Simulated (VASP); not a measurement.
# BW2 (I4/mcm) in VASP: single point with r2SCAN

Aim: the single point of BW2 with r2SCAN.

All numbers are computed with VASP 6.6.1; they aren't measurements. Logs are shortened: lines on timing, memory, paths and dates and some standing lists are left out, and cuts for length are marked.

## Step 1: The cell of the first run

The structure is tetragonal, space group I4/mcm (No. 140). The conventional cell has a = 5.615 Å, b = 5.615 Å, c = 4.571 Å, α = 90.00°, β = 90.00°, γ = 90.00°. Within 3.0 Å of B (site symmetry 422) lie 2 B at 2.29 Å and 8 W at 2.38 Å. Within 3.1 Å of W (site symmetry m2m) lie 4 B at 2.38 Å and 11 W at 2.62 to 2.97 Å.

## Step 2: Single point, r2SCAN (uniaxial strain along c: -4.0 %)

File POSCAR:

```
BW2
1.0
    5.6151041759      0.0000000000      0.0000000000
    0.0000000000      5.6151041759      0.0000000000
    0.0000000000      0.0000000000      4.5705259018
B W
4 8
Direct
    0.0000000000      0.0000000000      0.2500000000
    0.0000000000      0.0000000000      0.7500000000
    0.5000000000      0.5000000000      0.7500000000
    0.5000000000      0.5000000000      0.2500000000
    0.1695786631      0.6695786631      0.0000000000
    0.3304213369      0.1695786631      0.0000000000
    0.3304213369      0.8304213369      0.5000000000
    0.1695786631      0.3304213369      0.5000000000
    0.6695786631      0.1695786631      0.5000000000
    0.8304213369      0.6695786631      0.5000000000
    0.8304213369      0.3304213369      0.0000000000
    0.6695786631      0.8304213369      0.0000000000
```

File INCAR.step1:

```
SYSTEM = BW2
  PREC = Accurate
  ENCUT = 520
  ISMEAR = 0
  SIGMA = 0.1
  LREAL = .FALSE.
  LASPH = .TRUE.
  NELM = 100
  NBANDS = 74
  GGA = PE
  ALGO = Normal
  EDIFF = 1E-4
  LWAVE = .TRUE.
  LCHARG = .FALSE.
```

File INCAR.step2:

```
SYSTEM = BW2
  PREC = Accurate
  ENCUT = 520
  EDIFF = 1E-6
  ISMEAR = 0
  SIGMA = 0.1
  LREAL = .FALSE.
  LASPH = .TRUE.
  NELM = 100
  ALGO = Normal
  ISIF = 2
  LWAVE = .FALSE.
  LCHARG = .TRUE.
  METAGGA = R2SCAN
  LMIXTAU = .TRUE.
  LELF = .TRUE.
  LVHAR = .TRUE.
  NBANDS = 74
  ISTART = 1
```

File KPOINTS:

```
regular mesh
0
G
  6 6 8
  0 0 0
```

Potentials or basis: VASP PAW PBE potentials, release 64 (B, W_sv).

The run is started by

```sh
$ cat potpaw_PBE.64/B/POTCAR potpaw_PBE.64/W_sv/POTCAR > POTCAR
$ cp INCAR.step1 INCAR
$ mpirun -np 1 vasp_std > vasp.out
$ cp INCAR.step2 INCAR
$ mpirun -np 1 vasp_std > vasp.out
```

OUTCAR:

```text
SYSTEM = BW2
   PREC = Accurate
   ENCUT = 520
   EDIFF = 1E-6
   ISMEAR = 0
   LREAL = .FALSE.
   LASPH = .TRUE.
   NELM = 100
   ISIF = 2
   METAGGA = R2SCAN
   ISTART = 1

 ion  position               nearest neighbor table
   1  0.000  0.000  0.250-   5 2.38   6 2.38   7 2.38   8 2.38   9 2.38  10 2.38  11 2.38  12 2.38

   2  0.000  0.000  0.750-   5 2.38   6 2.38   7 2.38   8 2.38   9 2.38  10 2.38  11 2.38  12 2.38

   3  0.500  0.500  0.750-   5 2.38   6 2.38   7 2.38   8 2.38   9 2.38  10 2.38  11 2.38  12 2.38
[... 5 lines left out ...]
   6  0.330  0.170  0.000-   1 2.38   2 2.38   3 2.38   4 2.38   8 2.62   8 2.62  12 2.69   5 2.95
                            11 2.95   5 2.95  11 2.95   7 2.97   9 2.97   9 2.97   7 2.97
   7  0.330  0.830  0.500-   1 2.38   2 2.38   3 2.38   4 2.38   5 2.62   5 2.62   9 2.69  10 2.95
                             8 2.95   8 2.95  10 2.95   6 2.97  12 2.97  12 2.97   6 2.97
   8  0.170  0.330  0.500-   1 2.38   2 2.38   3 2.38   4 2.38   6 2.62   6 2.62  10 2.69   7 2.95
                             9 2.95   7 2.95   9 2.95   5 2.97  11 2.97  11 2.97   5 2.97
   9  0.670  0.170  0.500-   1 2.38   2 2.38   3 2.38   4 2.38  11 2.62  11 2.62   7 2.69   8 2.95
                            10 2.95  10 2.95   8 2.95   6 2.97  12 2.97  12 2.97   6 2.97
  10  0.830  0.670  0.500-   1 2.38   2 2.38   3 2.38   4 2.38  12 2.62  12 2.62   8 2.69   7 2.95
                             9 2.95   9 2.95   7 2.95  11 2.97  11 2.97   5 2.97   5 2.97
  11  0.830  0.330  0.000-   1 2.38   2 2.38   3 2.38   4 2.38   9 2.62   9 2.62   5 2.69  12 2.95
                             6 2.95  12 2.95   6 2.95  10 2.97  10 2.97   8 2.97   8 2.97
  12  0.670  0.830  0.000-   1 2.38   2 2.38   3 2.38   4 2.38  10 2.62  10 2.62   6 2.69  11 2.95
                             5 2.95  11 2.95   5 2.95   9 2.97   7 2.97   9 2.97   7 2.97

  LATTYP: Found a simple tetragonal cell.
 ALAT       =     5.6151041759
 C/A-ratio  =     0.8139699209

  Lattice vectors:

 A1 = (   5.6151041759,   0.0000000000,   0.0000000000)
 A2 = (   0.0000000000,   5.6151041759,   0.0000000000)
 A3 = (   0.0000000000,   0.0000000000,   4.5705259018)

Analysis of symmetry for initial positions (statically):
=====================================================================
 Subroutine PRICEL returns following result:

  LATTYP: Found a body centered tetragonal cell.
 ALAT       =     5.6151041759
 C/A-ratio  =     0.8139699209

  Lattice vectors:

 A1 = (   2.8075520879,  -2.8075520880,  -2.2852629509)
 A2 = (  -2.8075520879,   2.8075520880,  -2.2852629509)
 A3 = (   2.8075520879,   2.8075520879,   2.2852629509)

   2 primitive cells build up your supercell.

 Routine SETGRP: Setting up the symmetry group for a
 simple tetragonal supercell.

 Subroutine GETGRP returns: Found 16 space group operations
 (whereof  8 operations were pure point group operations)
 out of a pool of 16 trial point group operations.

The static configuration has the point symmetry C_4h.
 The point group associated with its full space group is D_4h.

Analysis of symmetry for dynamics (positions and initial velocities):
=====================================================================
 Subroutine PRICEL returns following result:

  LATTYP: Found a body centered tetragonal cell.
 ALAT       =     5.6151041759
 C/A-ratio  =     0.8139699209

  Lattice vectors:

 A1 = (   2.8075520879,  -2.8075520880,  -2.2852629509)
 A2 = (  -2.8075520879,   2.8075520880,  -2.2852629509)
 A3 = (   2.8075520879,   2.8075520879,   2.2852629509)

   2 primitive cells build up your supercell.

 Routine SETGRP: Setting up the symmetry group for a
 simple tetragonal supercell.

 Subroutine GETGRP returns: Found 16 space group operations
 (whereof  8 operations were pure point group operations)
 out of a pool of 16 trial point group operations.

The dynamic configuration has the point symmetry C_4h.
 The point group associated with its full space group is D_4h.

 Subroutine INISYM returns: Found 16 space group operations
 (whereof  8 operations are pure point group operations),
 and found     2 'primitive' translations

----------------------------------------------------------------------------------------

                                     Primitive cell
[... 25 lines left out ...]
                 5           7
                 6           8

----------------------------------------------------------------------------------------

 KPOINTS: regular mesh

Automatic generation of k-mesh.
 Grid dimensions read from file:
 generate k-points for:    6    6    8

 Generating k-lattice:

  Cartesian coordinates                     Fractional coordinates (reciprocal lattice)
     0.029681848  0.000000000  0.000000000     0.166666667  0.000000000  0.000000000
     0.000000000  0.029681848  0.000000000     0.000000000  0.166666667  0.000000000
     0.000000000  0.000000000  0.027349150     0.000000000  0.000000000  0.125000000

  Length of vectors
     0.029681848  0.029681848  0.027349150

  Shift w.r.t. Gamma in fractional coordinates (k-lattice)
     0.000000000  0.000000000  0.000000000

 Subroutine IBZKPT returns following result:
 ===========================================

 Found     50 irreducible k-points:

 Following reciprocal coordinates:
            Coordinates               Weight
  0.000000  0.000000  0.000000      1.000000
  0.166667  0.000000  0.000000      4.000000
  0.333333  0.000000  0.000000      4.000000
  0.500000  0.000000  0.000000      2.000000
  0.166667  0.166667  0.000000      4.000000
  0.333333  0.166667  0.000000      8.000000
[... 16 lines left out ...]
  0.333333  0.000000  0.250000      8.000000
  0.500000  0.000000  0.250000      4.000000
 [... further k-points ...]
   k-points           NKPTS =     50   k-points in BZ     NKDIM =     50   number of bands    NBANDS=     74
   number of dos      NEDOS =    301   number of ions     NIONS =     12
   total plane-waves  NPLWV =  63504
   dimension x,y,z NGX =    42 NGY =   42 NGZ =   36
   dimension x,y,z NGXF=    84 NGYF=   84 NGZF=   72
   ions per type =               4   8
   NGX,Y,Z   is equivalent  to a cutoff of  12.43, 12.43, 13.09 a.u.
   NGXF,Y,Z  is equivalent  to a cutoff of  24.87, 24.87, 26.19 a.u.
 SYSTEM =  BW2
   PREC   = accura    normal or accurate (medium, high low for compatibility)
   ISTART =      1    job   : 0-new  1-cont  2-samecut
   ICHARG =      0    charge: 1-file 2-atom 10-const
   ISPIN  =      1    spin polarized calculation?
   LNONCOLLINEAR =      F non collinear calculations
   LSORBIT =      F    spin-orbit coupling
   LASPH  =      T    aspherical Exc in radial PAW
   ENCUT  =  520.0 eV  38.22 Ry    6.18 a.u.  10.44 10.44  8.50*2*pi/ulx,y,z
   NELM   =    100;   NELMIN=  2; NELMDL=  0     # of ELM steps
   EDIFF  = 0.1E-05   stopping-criterion for ELM
   LREAL  =      F    real-space projection
[... 7 lines left out ...]
   TEBEG  =    0.0;   TEEND  =   0.0 temperature during run
   PSTRESS=    0.0 pullay stress
   NELECT =     124.0000    total number of electrons
   NUPDOWN=      -1.0000    fix difference up-down
   EMIN   =  10.00;   EMAX   =-10.00  energy-range for DOS
   EFERMI =   0.00;   METHOD = LEGACY
   ISMEAR =     0;   SIGMA  =   0.10  broadening in eV -4-tet -1-fermi 0-gaus
   EFERMI_NEDOS =   21; number of points for ismear=-14 and -15
   IALGO  =     38    algorithm
   IMIX   =      4    mixing-type and parameters
     AMIX     =   0.40;   BMIX     =  1.00
     AMIX_MAG =   1.60;   BMIX_MAG =  1.00
  volume/ion in A,a.u.               =      12.01        81.04
  Fermi-wavevector in a.u.,A,eV,Ry     =   1.557118  2.942526 32.988899  2.424616
  Thomas-Fermi vector in A             =   2.660815
   LORBIT       =      0    0 simple, 1 ext, 2 COOP (PROOUT), +10 PAW based schemes
   METAGGA = R2SCAN    functional components
   LHFCALC =     F    Hartree Fock is set to
   AEXX    =    0.0000 exact exchange contribution
   IVDW    =     0    specifies the selected vdW correction
   LEPSILON=     F    determine dielectric tensor
   LRPA    =     F    only Hartree local field effects (RPA)
 non-spin polarized calculation
 Gauss-broadening in eV      SIGMA  =   0.10
  energy-cutoff  :      520.00
  volume of cell :      144.11
 maximum number of plane-waves:      3913
 NGX is ok and might be reduce to    42
   NGX = 21   NGY = 21   NGZ = 17

 number of electron     123.9999991 magnetization

 Free energy of the ion-electron system (eV)
  ---------------------------------------------------
  ext. energy  EPLUGINS =         0.00000000
  ---------------------------------------------------
  free energy    TOTEN  =      -442.94059839 eV

  energy without entropy =     -442.91263494  energy(sigma->0) =     -442.92661667

 E-fermi :  11.7171     XC(G=0): -15.0929

 val. band max:       11.7019389155   @ k =   0.1667   0.0000   0.0000
 cond. band min:      11.7211347638   @ k =   0.5000   0.0000   0.0000
 fundamental gap:      0.0191958483
 Fermi energy:        11.7171207868

 k-point     1 :       0.0000    0.0000    0.0000
  band No.  band energies     occupation
      1     -64.4048      2.00000
      2     -64.3138      2.00000
      3     -64.3138      2.00000
      4     -64.3038      2.00000
      5     -64.2416      2.00000
      6     -64.2351      2.00000
[... 1837 lines left out ...]
     73      14.6474      0.00000
     74      14.6566      0.00000

 [... further k-points ...]

------------------------ aborting loop because EDIFF is reached ----------------------------------------

  FORCE on cell =-STRESS in cart. coord.  units (eV):
  Direction    XX          YY          ZZ          XY          YZ          ZX
  --------------------------------------------------------------------------------------
  -------------------------------------------------------------------------------------
  Total        3.5072408      3.5072408     18.6310382      0.0000000      0.0000000      0.0000000
  in kB       38.9936916     38.9936916    207.1408857      0.0000000      0.0000000      0.0000000
  external PRESSURE =      95.0427563 kB  Pullay stress =       0.0000000 kB

 VOLUME and BASIS-vectors are now :
 -----------------------------------------------------------------------------
  energy-cutoff  :      520.00
  volume of cell :      144.11
      direct lattice vectors                 reciprocal lattice vectors
     5.615104176  0.000000000  0.000000000     0.178091086  0.000000000  0.000000000
     0.000000000  5.615104176  0.000000000     0.000000000  0.178091086  0.000000000
     0.000000000  0.000000000  4.570525902     0.000000000  0.000000000  0.218793203

 POSITION                                       TOTAL-FORCE (eV/Angst)
 -----------------------------------------------------------------------------------
      0.00000      0.00000      1.14263        -0.000000     -0.000000      0.000000
      0.00000      0.00000      3.42789        -0.000000     -0.000000      0.000000
      2.80755      2.80755      3.42789        -0.000000     -0.000000      0.000000
      2.80755      2.80755      1.14263        -0.000000     -0.000000      0.000000
      0.95220      3.75975      0.00000        -0.075318     -0.075318     -0.000000
      1.85535      0.95220      0.00000         0.075318     -0.075318     -0.000000
      1.85535      4.66290      2.28526         0.075318      0.075318     -0.000000
      0.95220      1.85535      2.28526        -0.075318      0.075318     -0.000000
      3.75975      0.95220      2.28526        -0.075318     -0.075318     -0.000000
      4.66290      3.75975      2.28526         0.075318     -0.075318     -0.000000
      4.66290      1.85535      0.00000         0.075318      0.075318      0.000000
      3.75975      4.66290      0.00000        -0.075318      0.075318      0.000000
 -----------------------------------------------------------------------------------
    total drift:                                0.000000      0.000000      0.000000

  FREE ENERGIE OF THE ION-ELECTRON SYSTEM (eV)
  ---------------------------------------------------
  free  energy   TOTEN  =      -442.9405983891 eV

  energy  without entropy=     -442.9126349416  energy(sigma->0) =     -442.92661667
```

It took 12 min on 1 thread of Intel Xeon 6975P-C (Granite Rapids), shared host; peak memory 0.5 GiB.

What came out:

- Free energy: -442.9406 eV
- Pressure: 9.5 GPa
- Largest force: 0.107 eV/Å
- Band gap on the k mesh: zero (bands 62 and 63 overlap by 1.09 eV)

Forces on the atoms (eV/Å):
```
B    0.000  0.000  0.000
B    0.000  0.000  0.000
B    0.000  0.000  0.000
B    0.000  0.000  0.000
W   -0.075 -0.075  0.000
W    0.075 -0.075  0.000
W    0.075  0.075  0.000
W   -0.075  0.075  0.000
W   -0.075 -0.075  0.000
W    0.075 -0.075  0.000
W    0.075  0.075  0.000
W   -0.075  0.075  0.000
```

Levels at points of the mesh, in eV from the Fermi level:
```csv
k point,band 60,band 61,band 62,band 63,band 64,band 65
"(0.00, 0.00, 0.00)",-1.20,-1.06,0.13,0.20,0.32,0.32
"(0.50, 0.00, 0.00)",-0.90,-0.16,-0.16,0.00,0.00,0.20
"(0.50, 0.50, 0.00)",-0.90,-0.23,-0.23,0.29,0.29,0.34
"(0.00, 0.00, 0.50)",-1.65,-0.28,-0.28,-0.28,-0.28,0.13
"(0.50, 0.00, 0.50)",-1.92,0.38,0.38,0.38,0.38,2.13
"(0.50, 0.50, 0.50)",-2.37,0.12,0.12,0.12,0.12,1.78
```

Caveat: the cell differs from its parent crystal (uniaxial strain along c: -4.0 %); the stress differs along the axes, from 4 to 21 GPa; the PAW data sets were made with another functional, which shifts forces and pressure a little; spin-orbit coupling is left out, which moves the levels of the heavy elements.
